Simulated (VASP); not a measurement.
# HfMg3 (Pmm2) in VASP: notebook

One crystal, HfMg3, is run at these levels: PBE+TS, revPBE+D2; tasks: density of states, elastic constants.

Everything below comes from runs of VASP 6.6.1. Logs are shortened: lines on timing, memory, paths and dates and some standing lists are left out, and cuts for length are marked.

### Step 1. Starting point

Symmetry: Pmm2, No. 25, orthorhombic system. The conventional cell has a = 3.026 Å, b = 5.089 Å, c = 5.794 Å, α = 90.00°, β = 90.00°, γ = 90.00°. Hf (site symmetry mm2) is surrounded by 2 Hf at 3.03 Å and 10 Mg at 3.12 to 3.28 Å. Mg (site symmetry mm2) has 10 Mg at 3.03 to 3.35 Å and 2 Hf at 3.12 Å as nearest neighbours. Mg (site symmetry mm2) is surrounded by 8 Mg at 3.03 to 3.35 Å and 4 Hf at 3.13 Å. Mg (site symmetry mm2) is surrounded by 8 Mg at 3.03 to 3.17 Å and 4 Hf at 3.26 to 3.28 Å.

The cell comes from a database or a generator and needn't be the stable form of this composition.

### Step 2. Density of states, PBE+TS, spin-orbit coupling, no magnetisation (volume scaled by 1.25)

Input file POSCAR:

```
HfMg3
1.0
    3.2593731462      0.0000000000      0.0000000000
    0.0000000000      5.4823070100      0.0000000000
    0.0000000000      0.0000000000      6.2408673061
Hf Mg
1 3
Direct
    0.5000000000      0.0000000000      0.1598820000
    0.5000000000      0.5000000000      0.8491830000
    0.0000000000      0.5000000000      0.3328500000
    0.0000000000      0.0000000000      0.6580850000
```

Input file INCAR.step1:

```
  PREC = Accurate
  ENCUT = 520
  EDIFF = 1E-8
  ISMEAR = 1
  SIGMA = 0.1
  LREAL = F
  LASPH = F
  NELM = 100
  ALGO = Normal
  ISIF = 2
  LWAVE = F
  LCHARG = T
  LNONCOLLINEAR = T
  MAGMOM = 0 0 0 0 0 0 0 0 0 0 0 0
  LSORBIT = T
  GGA_COMPAT = F
  LMAXMIX = 4
  GGA = PE
  IVDW = 2
```

Input file KPOINTS.step1:

```
Automatic mesh
0
Gamma
  7 4 4
```

Input file INCAR.step2:

```
  PREC = Accurate
  ENCUT = 520
  EDIFF = 1E-8
  ISMEAR = -5
  SIGMA = 0.1
  LREAL = F
  LASPH = F
  NELM = 100
  ALGO = Normal
  ISIF = 2
  LWAVE = F
  LCHARG = F
  LNONCOLLINEAR = T
  MAGMOM = 0 0 0 0 0 0 0 0 0 0 0 0
  LORBIT = 11
  LSORBIT = T
  GGA_COMPAT = F
  LMAXMIX = 4
  GGA = PE
  IVDW = 2
  NEDOS = 2001
  ICHARG = 11
```

Input file KPOINTS.step2:

```
Automatic mesh
0
Gamma
  11 6 6
```

Potentials or basis: VASP PAW PBE potentials, release 64 (Hf_pv, Mg).

Started as:

```console
$ cat potpaw_PBE.64/Hf_pv/POTCAR potpaw_PBE.64/Mg/POTCAR > POTCAR
$ cp INCAR.step1 INCAR
$ cp KPOINTS.step1 KPOINTS
$ mpirun -np 1 vasp_ncl > vasp.out
$ cp INCAR.step2 INCAR
$ cp KPOINTS.step2 KPOINTS
$ mpirun -np 1 vasp_ncl > vasp.out
```

OUTCAR:

```text
PREC = Accurate
   ENCUT = 520
   EDIFF = 1E-8
   ISMEAR = -5
   LREAL = F
   LASPH = F
   NELM = 100
   ISIF = 2
   LNONCOLLINEAR = T
   LORBIT = 11
   LSORBIT = T
   GGA = PE
   IVDW = 2
   ICHARG = 11
  IVDW =   2

 ion  position               nearest neighbor table
   1  0.500  0.000  0.160-   2 3.36   2 3.36   3 3.37   3 3.37   3 3.37   3 3.37   4 3.51   4 3.51
                             4 3.53   4 3.53
   2  0.500  0.500  0.849-   1 3.36   1 3.36   4 3.40   4 3.40   4 3.40   4 3.40   3 3.43   3 3.43
                             3 3.61   3 3.61
   3  0.000  0.500  0.333-   1 3.37   1 3.37   1 3.37   1 3.37   4 3.41   4 3.41   2 3.43   2 3.43
                             2 3.61   2 3.61
   4  0.000  0.000  0.658-   2 3.40   2 3.40   2 3.40   2 3.40   3 3.41   3 3.41   1 3.51   1 3.51
                             1 3.53   1 3.53

  LATTYP: Found a simple orthorhombic cell.
 ALAT       =     3.2593731462
 B/A-ratio  =     1.6820126951
 C/A-ratio  =     1.9147446537

  Lattice vectors:

 A1 = (   3.2593731462,   0.0000000000,   0.0000000000)
 A2 = (   0.0000000000,   5.4823070100,   0.0000000000)
 A3 = (   0.0000000000,   0.0000000000,   6.2408673061)

Analysis of symmetry for initial positions (statically):
=====================================================================
 Subroutine PRICEL returns:
 Original cell was already a primitive cell.

 Routine SETGRP: Setting up the symmetry group for a
 simple orthorhombic supercell.

 Subroutine GETGRP returns: Found  4 space group operations
 (whereof  4 operations were pure point group operations)
 out of a pool of  8 trial point group operations.

The static configuration has the point symmetry C_2v.

Analysis of symmetry for dynamics (positions and initial velocities):
=====================================================================
 Subroutine PRICEL returns:
 Original cell was already a primitive cell.

 Routine SETGRP: Setting up the symmetry group for a
 simple orthorhombic supercell.

[... 847 lines left out ...]
  -------------------------------------------------------------------------------------
  Total      -7.91451    -7.52404    -6.57108     0.00000     0.00000     0.00000
  in kB    -113.70829  -108.09837   -94.40718     0.00000     0.00000     0.00000
  external pressure =     -105.40 kB  Pullay stress =        0.00 kB

 VOLUME and BASIS-vectors are now :
 -----------------------------------------------------------------------------
  energy-cutoff  :      520.00
  volume of cell :      111.52
      direct lattice vectors                 reciprocal lattice vectors
     3.259373146  0.000000000  0.000000000     0.306807461  0.000000000  0.000000000
     0.000000000  5.482307010  0.000000000     0.000000000  0.182404962  0.000000000
     0.000000000  0.000000000  6.240867306     0.000000000  0.000000000  0.160234139

 POSITION                                       TOTAL-FORCE (eV/Angst)
 -----------------------------------------------------------------------------------
      1.62969      0.00000      0.99780         0.000000      0.000000      0.021682
      1.62969      2.74115      5.29964         0.000000      0.000000      0.226365
      0.00000      2.74115      2.07727         0.000000      0.000000     -0.222213
      0.00000      0.00000      4.10702         0.000000      0.000000     -0.025833
 -----------------------------------------------------------------------------------
    total drift:                                0.000000      0.000000     -0.002066

  FREE ENERGIE OF THE ION-ELECTRON SYSTEM (eV)
  ---------------------------------------------------
  free  energy   TOTEN  =       -15.5525965737 eV

  energy  without entropy=      -15.5525965737  energy(sigma->0) =      -15.55259657

 Spin-Orbit-Coupling matrix elements

 Ion:    1  E_soc:     -1.3798965
 l=   1
     0.0000000    -0.2157031    -0.2168679
    -0.2157031     0.0000000    -0.2157507
    -0.2168679    -0.2157507     0.0000000
 l=   2
     0.0000000    -0.0030377     0.0000000    -0.0024063    -0.0107574
    -0.0030377     0.0000000    -0.0084139    -0.0029153    -0.0025289
     0.0000000    -0.0084139     0.0000000    -0.0086537     0.0000000
    -0.0024063    -0.0029153    -0.0086537     0.0000000    -0.0029133
    -0.0107574    -0.0025289     0.0000000    -0.0029133     0.0000000
 l=   3
     0.0000000     0.0000000     0.0000000     0.0000000     0.0000000     0.0000000     0.0000000
     0.0000000     0.0000000     0.0000000     0.0000000     0.0000000     0.0000000     0.0000000
     0.0000000     0.0000000     0.0000000     0.0000000     0.0000000     0.0000000     0.0000000
     0.0000000     0.0000000     0.0000000     0.0000000     0.0000000     0.0000000     0.0000000
[... 49 lines left out ...]
 l=   2
     0.0000000    -0.0000000     0.0000000     0.0000000     0.0000000
    -0.0000000     0.0000000     0.0000001     0.0000000     0.0000000
     0.0000000     0.0000001     0.0000000     0.0000001     0.0000000
     0.0000000     0.0000000     0.0000001     0.0000000     0.0000000
     0.0000000     0.0000000     0.0000000     0.0000000     0.0000000
 l=   3
     0.0000000     0.0000000     0.0000000     0.0000000     0.0000000     0.0000000     0.0000000
     0.0000000     0.0000000     0.0000000     0.0000000     0.0000000     0.0000000     0.0000000
     0.0000000     0.0000000     0.0000000     0.0000000     0.0000000     0.0000000     0.0000000
     0.0000000     0.0000000     0.0000000     0.0000000     0.0000000     0.0000000     0.0000000
     0.0000000     0.0000000     0.0000000     0.0000000     0.0000000     0.0000000     0.0000000
     0.0000000     0.0000000     0.0000000     0.0000000     0.0000000     0.0000000     0.0000000
     0.0000000     0.0000000     0.0000000     0.0000000     0.0000000     0.0000000     0.0000000

 total charge

# of ion       s       p       d       tot
------------------------------------------
    1        0.356   6.249   1.369   7.973
    2        0.209   0.096   0.009   0.313
    3        0.205   0.109   0.010   0.323
    4        0.192   0.107   0.008   0.308
--------------------------------------------------
tot          0.962   6.560   1.395   8.918

 magnetization (x)

# of ion       s       p       d       tot
------------------------------------------
    1        0.000   0.000   0.000   0.000
    2        0.000   0.000   0.000   0.000
    3        0.000   0.000   0.000   0.000
    4        0.000   0.000   0.000   0.000
--------------------------------------------------
tot          0.000   0.000   0.000   0.000

 magnetization (y)

# of ion       s       p       d       tot
------------------------------------------
    1        0.000   0.000   0.000   0.000
    2        0.000   0.000   0.000   0.000
    3        0.000   0.000   0.000   0.000
    4        0.000   0.000   0.000   0.000
--------------------------------------------------
tot          0.000   0.000   0.000   0.000

 magnetization (z)

# of ion       s       p       d       tot
------------------------------------------
    1        0.000   0.000   0.000   0.000
    2        0.000   0.000   0.000   0.000
    3        0.000   0.000   0.000   0.000
    4        0.000   0.000   0.000   0.000
--------------------------------------------------
tot          0.000   0.000   0.000   0.000
```

OSZICAR.step1:

```text
N       E                     dE             d eps       ncg     rms          rms(c)
DAV:   1     0.296080762796E+02    0.29608E+02   -0.68915E+03  2720   0.106E+03
DAV:   2    -0.120192296577E+02   -0.41627E+02   -0.38906E+02  2872   0.179E+02
DAV:   3    -0.144054977551E+02   -0.23863E+01   -0.22785E+01  3184   0.282E+01
DAV:   4    -0.144808935751E+02   -0.75396E-01   -0.74829E-01  3080   0.504E+00
DAV:   5    -0.144828291170E+02   -0.19355E-02   -0.19335E-02  3200   0.705E-01    0.371E+01
DAV:   6    -0.139748299847E+02    0.50800E+00   -0.13180E+00  2808   0.600E+00    0.223E+01
DAV:   7    -0.138519537034E+02    0.12288E+00   -0.32687E-01  2848   0.339E+00    0.973E+00
DAV:   8    -0.138291297364E+02    0.22824E-01   -0.10224E-01  3040   0.194E+00    0.128E+00
DAV:   9    -0.138246765241E+02    0.44532E-02   -0.16059E-02  3088   0.665E-01    0.841E-01
DAV:  10    -0.138236349191E+02    0.10416E-02   -0.45985E-03  3160   0.425E-01    0.178E-01
DAV:  11    -0.138236114629E+02    0.23456E-04   -0.28864E-04  2896   0.109E-01    0.778E-02
DAV:  12    -0.138236016517E+02    0.98112E-05   -0.24307E-05  3448   0.352E-02    0.379E-02
DAV:  13    -0.138236000806E+02    0.15711E-05   -0.82985E-06  2816   0.194E-02    0.115E-02
DAV:  14    -0.138236000104E+02    0.70183E-07   -0.10982E-06  3000   0.618E-03    0.514E-03
DAV:  15    -0.138236000097E+02    0.62789E-09   -0.17740E-07  2928   0.300E-03    0.169E-03
DAV:  16    -0.138236000048E+02    0.49570E-08   -0.21691E-08  2872   0.976E-04
   1 F= -.15558027E+02 E0= -.15557512E+02  d E =-.154456E-02  mag=     0.0000     0.0000     0.0000
```

Run time: 11 min. Hardware: 1 thread of Intel Xeon Platinum 8259CL at 2.50GHz (Skylake/Cascade Lake), shared host; peak memory 0.79 GiB.

What came out:

| Quantity | Value |
| --- | --- |
| Valence electrons inside the program's atomic spheres | Hf 7.97; Mg 0.31, 0.32 |
| Hirshfeld charges | Hf -0.01; Mg +0.04, -0.03, -0.00 e |
| Dispersion energy per atom | -0.432 eV |

### Step 3. Elastic constants, revPBE+D2

Input file POSCAR:

```
HfMg3
1.0
    3.0257340000      0.0000000000      0.0000000000
    0.0000000000      5.0893230000      0.0000000000
    0.0000000000      0.0000000000      5.7935080000
Hf Mg
1 3
Cartesian
    1.5128670000      0.0000000000      0.9262776461
    1.5128670000      2.5446615000      4.9197485040
    0.0000000000      2.5446615000      1.9283691378
    0.0000000000      0.0000000000      3.8126207122
```

Input file INCAR.step1:

```
PREC     = Accurate       # precision mode
ENCUT    = 600            # plane-wave cutoff, eV
EDIFF    = 1E-8           # SCF threshold, eV
ISMEAR   = 1              # smearing method
SIGMA    = 0.1            # smearing width, eV
LREAL    = F              # projectors in reciprocal space
LASPH    = T              # aspherical terms in the spheres
NELM     = 60             # most SCF steps
ALGO     = Fast           # electronic algorithm
ISIF     = 3              # what is computed and relaxed
LWAVE    = F              # write WAVECAR
LCHARG   = F              # write CHGCAR
GGA      = RE             # functional
IVDW     = 1              # dispersion correction
IBRION   = 2              # ionic algorithm
NSW      = 40             # ionic steps
EDIFFG   = -0.002         # ionic threshold
```

Input file INCAR.step2:

```
PREC     = Accurate       # precision mode
ENCUT    = 600            # plane-wave cutoff, eV
EDIFF    = 1E-8           # SCF threshold, eV
ISMEAR   = 1              # smearing method
SIGMA    = 0.1            # smearing width, eV
LREAL    = F              # projectors in reciprocal space
LASPH    = T              # aspherical terms in the spheres
NELM     = 60             # most SCF steps
ALGO     = Fast           # electronic algorithm
ISIF     = 3              # what is computed and relaxed
LWAVE    = F              # write WAVECAR
LCHARG   = F              # write CHGCAR
GGA      = RE             # functional
IVDW     = 1              # dispersion correction
IBRION   = 6              # ionic algorithm
NFREE    = 2            
POTIM    = 0.015          # step
NSW      = 1              # ionic steps
```

Input file KPOINTS:

```
Automatic mesh
0
Gamma
  7 4 4
```

Potentials or basis: VASP PAW PBE potentials, release 64 (Hf_pv, Mg).

Started as:

```console
$ cat potpaw_PBE.64/Hf_pv/POTCAR potpaw_PBE.64/Mg/POTCAR > POTCAR
$ cp INCAR.step1 INCAR
$ mpirun -np 1 vasp_std > vasp.out
$ cp CONTCAR POSCAR
$ cp INCAR.step2 INCAR
$ mpirun -np 1 vasp_std > vasp.out
```

OUTCAR:

```text
PREC = Accurate
   ENCUT = 600
   EDIFF = 1E-8
   ISMEAR = 1
   LREAL = F
   LASPH = T
   NELM = 60
   ISIF = 3
   GGA = RE
   IVDW = 1
   IBRION = 6
   NFREE = 2
   POTIM = 0.015
   NSW = 1
  IVDW =   1

 ion  position               nearest neighbor table
   1  0.500  0.000  0.154-   2 3.12   2 3.12   3 3.15   3 3.15   3 3.15   3 3.15   4 3.22   4 3.22
                             4 3.22   4 3.22
   2  0.500  0.500  0.832-   3 3.08   3 3.08   4 3.09   4 3.09   4 3.09   4 3.09   1 3.12   1 3.12
                             3 3.36   3 3.36
   3  0.000  0.500  0.359-   4 3.03   4 3.03   2 3.08   2 3.08   1 3.15   1 3.15   1 3.15   1 3.15
                             2 3.36   2 3.36
   4  0.000  0.000  0.654-   3 3.03   3 3.03   2 3.09   2 3.09   2 3.09   2 3.09   1 3.22   1 3.22
                             1 3.22   1 3.22

[... 856 lines left out ...]
          X           Y           Z          XY          YZ          ZX
  --------------------------------------------------------------------------------
  x     0.00000     0.00000     0.00000     0.00000     0.00000     1.36959
  y     0.00000     0.00000     0.00000     0.00000    -0.53058     0.00000
  z     1.32438    -0.09823    -1.13312     0.00000     0.00000     0.00000

 Eigenvectors and eigenvalues of the dynamical matrix
 ----------------------------------------------------

   1 f  =   10.233772 THz    64.300688 2PiTHz  341.361902 cm-1    42.323463 meV
             X         Y         Z           dx          dy          dz
      1.486495  0.000000  0.881547     0.000000    0.000000   -0.307276
      1.486495  2.511738  4.756378     0.000000   -0.000000   -0.016304
      0.000000  2.511738  2.055191    -0.000000   -0.000000   -0.097539
      0.000000  0.000000  3.741869    -0.000000    0.000000    0.946468
[... 71 lines left out ...]
  12 f/i=    0.001020 THz     0.006406 2PiTHz    0.034010 cm-1     0.004217 meV
             X         Y         Z           dx          dy          dz
      1.486495  0.000000  0.881547     0.842371   -0.000000    0.000000
      1.486495  2.511738  4.756378     0.311379   -0.000000    0.000000
      0.000000  2.511738  2.055191     0.310984   -0.000000    0.000000
      0.000000  0.000000  3.741869     0.311035   -0.000000    0.000000

--------------------------------------------------------------------------------------------------------

 ELASTIC MODULI CONTR FROM IONIC RELAXATION (kBar)
 Direction    XX          YY          ZZ          XY          YZ          ZX
 --------------------------------------------------------------------------------
 XX        -126.2258    -10.1174     80.9393      0.0000      0.0000      0.0000
 YY         -10.1174   -122.0141     68.4859      0.0000      0.0000      0.0000
 ZZ          80.9393     68.4859    -83.9399      0.0000     -0.0000     -0.0000
 XY           0.0000      0.0000      0.0000      0.0000      0.0000      0.0000
 YZ           0.0000      0.0000     -0.0000      0.0000   -122.6498     -0.0000
 ZX           0.0000      0.0000     -0.0000      0.0000     -0.0000  -1190.7931
 --------------------------------------------------------------------------------

 TOTAL ELASTIC MODULI (kBar)
 Direction    XX          YY          ZZ          XY          YZ          ZX
 --------------------------------------------------------------------------------
 XX        1408.0786     86.2430    598.5970      0.0000      0.0000      0.0000
 YY          86.2430   1579.7045    551.3151      0.0000      0.0000      0.0000
 ZZ         598.5970    551.3151   1663.1450      0.0000     -0.0000     -0.0000
 XY           0.0000      0.0000      0.0000    271.7045      0.0000      0.0000
 YZ           0.0000      0.0000     -0.0000      0.0000    324.3357     -0.0000
 ZX           0.0000      0.0000     -0.0000      0.0000     -0.0000   -692.7603
 --------------------------------------------------------------------------------
```

OSZICAR.step1:

```text
N       E                     dE             d eps       ncg     rms          rms(c)
DAV:   1     0.230113820410E+02    0.23011E+02   -0.79337E+03   896   0.122E+03
DAV:   2    -0.115896295748E+02   -0.34601E+02   -0.32879E+02  1000   0.176E+02
DAV:   3    -0.133984802205E+02   -0.18089E+01   -0.17083E+01  1212   0.256E+01
[... 194 lines left out ...]
RMM:   2    -0.128784776919E+02    0.12292E-06   -0.76796E-07   992   0.742E-03    0.273E-03
RMM:   3    -0.128784776851E+02    0.68612E-08   -0.25424E-07  1027   0.365E-03    0.892E-04
RMM:   4    -0.128784777019E+02   -0.16798E-07   -0.43023E-08   810   0.154E-03    0.581E-04
RMM:   5    -0.128784777147E+02   -0.12841E-07   -0.48239E-09   540   0.532E-04    0.211E-04
RMM:   6    -0.128784777221E+02   -0.73305E-08   -0.14808E-09   483   0.300E-04
  18 F= -.16890806E+02 E0= -.16891667E+02  d E =-.127073E-05
```

Run time: 29 min. Hardware: 1 thread of Intel Xeon Platinum 8259CL at 2.50GHz (Skylake/Cascade Lake), shared host; peak memory 0.35 GiB.

Results:

```yaml
Relaxed_volume: 21.35 Å³/atom
Relaxed_cell: a = 2.973 Å, b = 5.023 Å, c = 5.717 Å, α = 90.00°, β = 90.00°, γ = 90.00°
Space_group_after_relaxing_to_0.05_Å: Pmm2 (No. 25)
Voigt_bulk_modulus: 79 GPa
Highest_phonon_frequency_at_Γ_LO-TO_splitting_left_out: 341 cm⁻¹
Dispersion_energy_per_atom: -1.003 eV
```

Step by step:
```
step  energy change (eV)  largest force (eV/Å)  pressure (GPa)  volume (Å³)
   1              0.0000                0.5395           -2.16        89.21
   2             -0.0494                0.4979            0.87        85.38
   3             -0.0494                0.4986            0.83        85.42
   4             -0.0707                0.3255            0.32        85.76
   5             -0.0810                0.0997           -0.27        86.20
   6             -0.0959                0.0516           -0.19        85.86
   7             -0.0975                0.0404           -0.14        85.71
   8             -0.0984                0.0383            0.09        85.36
   9             -0.0984                0.0379            0.12        85.33
  10             -0.0987                0.0328           -0.08        85.50
  11             -0.0987                0.0342           -0.11        85.53
  12             -0.0989                0.0256           -0.06        85.46
  13             -0.0990                0.0162            0.00        85.39
  14             -0.0990                0.0043            0.01        85.37
  15             -0.0990                0.0043            0.01        85.37
  16             -0.0990                0.0030           -0.01        85.39
  17             -0.0990                0.0025           -0.01        85.39
  18             -0.0990                0.0014           -0.01        85.39
```

Final structure:
```yaml
crystal:
  lattice:
    - [2.97299, 0.00000, 0.00000]
    - [0.00000, 5.02348, 0.00000]
    - [0.00000, 0.00000, 5.71749]
  atoms:
    - { symbol: Hf, position: [0.50000, 0.00000, 0.15418] }
    - { symbol: Mg, position: [0.50000, 0.50000, 0.83190] }
    - { symbol: Mg, position: [0.00000, 0.50000, 0.35946] }
    - { symbol: Mg, position: [0.00000, 0.00000, 0.65446] }
```

Phonon frequencies in cm⁻¹ (negative: imaginary):
```tsv
q point	frequencies
(0.000, 0.000, 0.000)	0 0 0 65 171 179 183 219 244 283 341 341
```

Elastic tensor in Voigt notation (GPa, in the Cartesian axes of the cell as first typed):
```
141   9  60   0   0   0
  9 158  55   0   0   0
 60  55 166   0   0   0
  0   0   0  32   0   0
  0   0   0   0 -69   0
  0   0   0   0   0  27
```

Clamped-ion elastic tensor (GPa):
```
153  10  52   0   0   0
 10 170  48   0   0   0
 52  48 175   0   0   0
  0   0   0  45   0   0
  0   0   0   0  50   0
  0   0   0   0   0  27
```

Caveat: the elastic tensor has a negative eigenvalue, so either the cell is unstable as it stands or the mesh is too thin; the PAW data sets were made with another functional, which shifts forces and pressure a little.
